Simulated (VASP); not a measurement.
# MnS: convergence, DFT+U run

MnS, Fm-3m (no. 225), 4 atoms in the cell. PBE, DFT+U; PAW potentials Mn_pv, S (PBE set). VASP 6.6.1.

Wanted: pressure within 0.5 GPa; gap within 0.02 eV; site moments within 0.02 μB; forces within 0.01 eV/Å.

U: 3 eV on Mn d; Moments started: antiparallel; LDAUTYPE: 2.

POSCAR:
```
MnS
1.0
    0.0000000000      2.6045000000      2.6045000000
    2.6045000000      0.0000000000      2.6045000000
    2.6045000000      5.2090000000     -2.6045000000
Mn S
2 2
Direct
    0.0000000000      0.0000000000      0.0000000000
    0.0000000000      0.5000000000      0.5000000000
    0.5000000000      0.7500000000      0.2500000000
    0.5000000000      0.2500000000      0.7500000000
```

The series start from LMAXMIX: 4; Density mixing: linear for magnets; Electronic algorithm: Normal; k-point spacing (1/Å): 0.35; Cutoff (eV): 430; Precision mode: Accurate. Each series keeps the choices made before it, and each single choice may use up half of a tolerance.

## LMAXMIX

| LMAXMIX | Pressure (GPa) | Gap (eV) | Site moments, largest deviation (μB) | Forces, largest deviation (eV/Å) | SCF iterations | Time (s) |
|---|---|---|---|---|---|---|
| 4 | 1.09 | 2.131 | 0.000 | 0.000 | 16 | 26 |
| 2 | 1.08 | 2.131 | 0.000 | 0.000 | 16 | 24 |

Chosen: 4; no other choice that stays within half of the tolerance saves 30 % of the time.

## Density mixing

| Density mixing | Pressure (GPa) | Gap (eV) | Site moments, largest deviation (μB) | Forces, largest deviation (eV/Å) | SCF iterations | Time (s) |
|---|---|---|---|---|---|---|
| linear for magnets | 1.09 | 2.131 | 0.000 | 0.000 | 16 | 26 |
| default | 1.09 | 2.130 | 0.000 | 0.000 | 15 | 23 |
| AMIX 0.2, AMIX_MAG 0.8 | 1.09 | 2.131 | 0.000 | 0.000 | 17 | 26 |

Chosen: linear for magnets.

## Electronic algorithm

| Electronic algorithm | Pressure (GPa) | Gap (eV) | Site moments, largest deviation (μB) | Forces, largest deviation (eV/Å) | SCF iterations |
|---|---|---|---|---|---|
| Normal | 1.09 | 2.131 | 0.000 | 0.000 | 16 |
| Fast | 1.16 | 2.130 | 0.000 | 0.000 | 17 |
| All | 1.09 | 2.131 | 0.000 | 0.000 | 21 |
| Damped | 1.09 | 2.131 | 0.000 | 0.000 | 24 |

Chosen: Normal.

## k-point spacing (1/Å)

| k-point spacing (1/Å) | Pressure (GPa) | Gap (eV) | Site moments, largest deviation (μB) | Forces, largest deviation (eV/Å) | SCF iterations |
|---|---|---|---|---|---|
| 0.6 | 1.19 | 1.991 | 0.001 | 0.000 | 16 |
| 0.45 | 1.11 | 2.240 | 0.001 | 0.000 | 16 |
| 0.35 | 1.09 | 2.131 | 0.001 | 0.000 | 16 |
| 0.27 | 1.08 | 1.998 | 0.001 | 0.000 | 16 |
| 0.2 (reference) | 1.08 | 2.025 | 0.000 | 0.000 | 16 |

Chosen: 0.2; the next looser run is off by more than half of the tolerance, so convergence isn't shown beyond this value.

## Cutoff (eV)

| Cutoff (eV) | Pressure (GPa) | Gap (eV) | Site moments, largest deviation (μB) | Forces, largest deviation (eV/Å) | SCF iterations | Time (s) |
|---|---|---|---|---|---|---|
| 300 | 1.18 | 2.027 | 0.003 | 0.000 | 16 | 72 |
| 360 | 1.12 | 2.026 | 0.002 | 0.000 | 16 | 83 |
| 430 | 1.08 | 2.025 | 0.001 | 0.000 | 16 | 138 |
| 520 | 1.48 | 2.025 | 0.001 | 0.000 | 16 | 155 |
| 700 (reference) | 1.50 | 2.025 | 0.000 | 0.000 | 16 | 226 |

Chosen: 520, the loosest value from which every tighter one stays within half of the tolerance.

## Precision mode

| Precision mode | Pressure (GPa) | Gap (eV) | Site moments, largest deviation (μB) | Forces, largest deviation (eV/Å) | SCF iterations |
|---|---|---|---|---|---|
| Accurate | 1.48 | 2.025 | 0.000 | 0.000 | 16 |
| Normal | 1.49 | 2.025 | 0.000 | 0.000 | 16 |

Chosen: Normal; it ran faster than the first row here, though the host's load varied.

## All choices together

| Input | Pressure (GPa) | Gap (eV) | Site moments, largest deviation (μB) | Forces, largest deviation (eV/Å) |
|---|---|---|---|---|
| U tags alone: default cutoff, precision, mixing, smearing and parallel starting moments (naive) | -0.05 | 0.186 | 9.008 | 0.000 |
| chosen settings | 1.49 | 2.025 | 0.001 | 0.000 |
| reference settings throughout | 1.50 | 2.025 | 0.000 | 0.000 |

The chosen settings stay within the tolerance of the reference run, but the reference itself isn't shown to be converged in: k-point spacing (1/Å).

Values of the reference run: Site moments: 4.452, -4.452, 0, 0 μB.

## The input

INCAR:
```
SYSTEM = MnS
ALGO = Normal
AMIX = 0.2
AMIX_MAG = 0.8
BMIX = 1E-4
BMIX_MAG = 1E-4
EDIFF = 1E-6
ENCUT = 520
GGA = PE
ISIF = 2
ISMEAR = 0
ISPIN = 2
LASPH = .True.
LCHARG = .False.
LDAU = .True.
LDAUJ = 0 0
LDAUL = 2 -1
LDAUPRINT = 1
LDAUTYPE = 2
LDAUU = 3 0
LMAXMIX = 4
LORBIT = 11
LREAL = .False.
LWAVE = .False.
MAGMOM = 5 -5 0 0
NELM = 200
PREC = Normal
SIGMA = 0.05
```

KPOINTS:
```
Automatic mesh
0
Gamma
  11 11 6
  0 0 0
```

Commands:
```
cat potpaw_PBE.64/Mn_pv/POTCAR potpaw_PBE.64/S/POTCAR > POTCAR
mpirun -np 4 vasp_std > vasp.out
```

Limits: The series keep one set of starting moments.

The chosen input took VASP 6.6.1 104 s on 4 cores (Intel Xeon Platinum 8259CL @ 2.50GHz (Skylake/Cascade Lake)), a shared host.
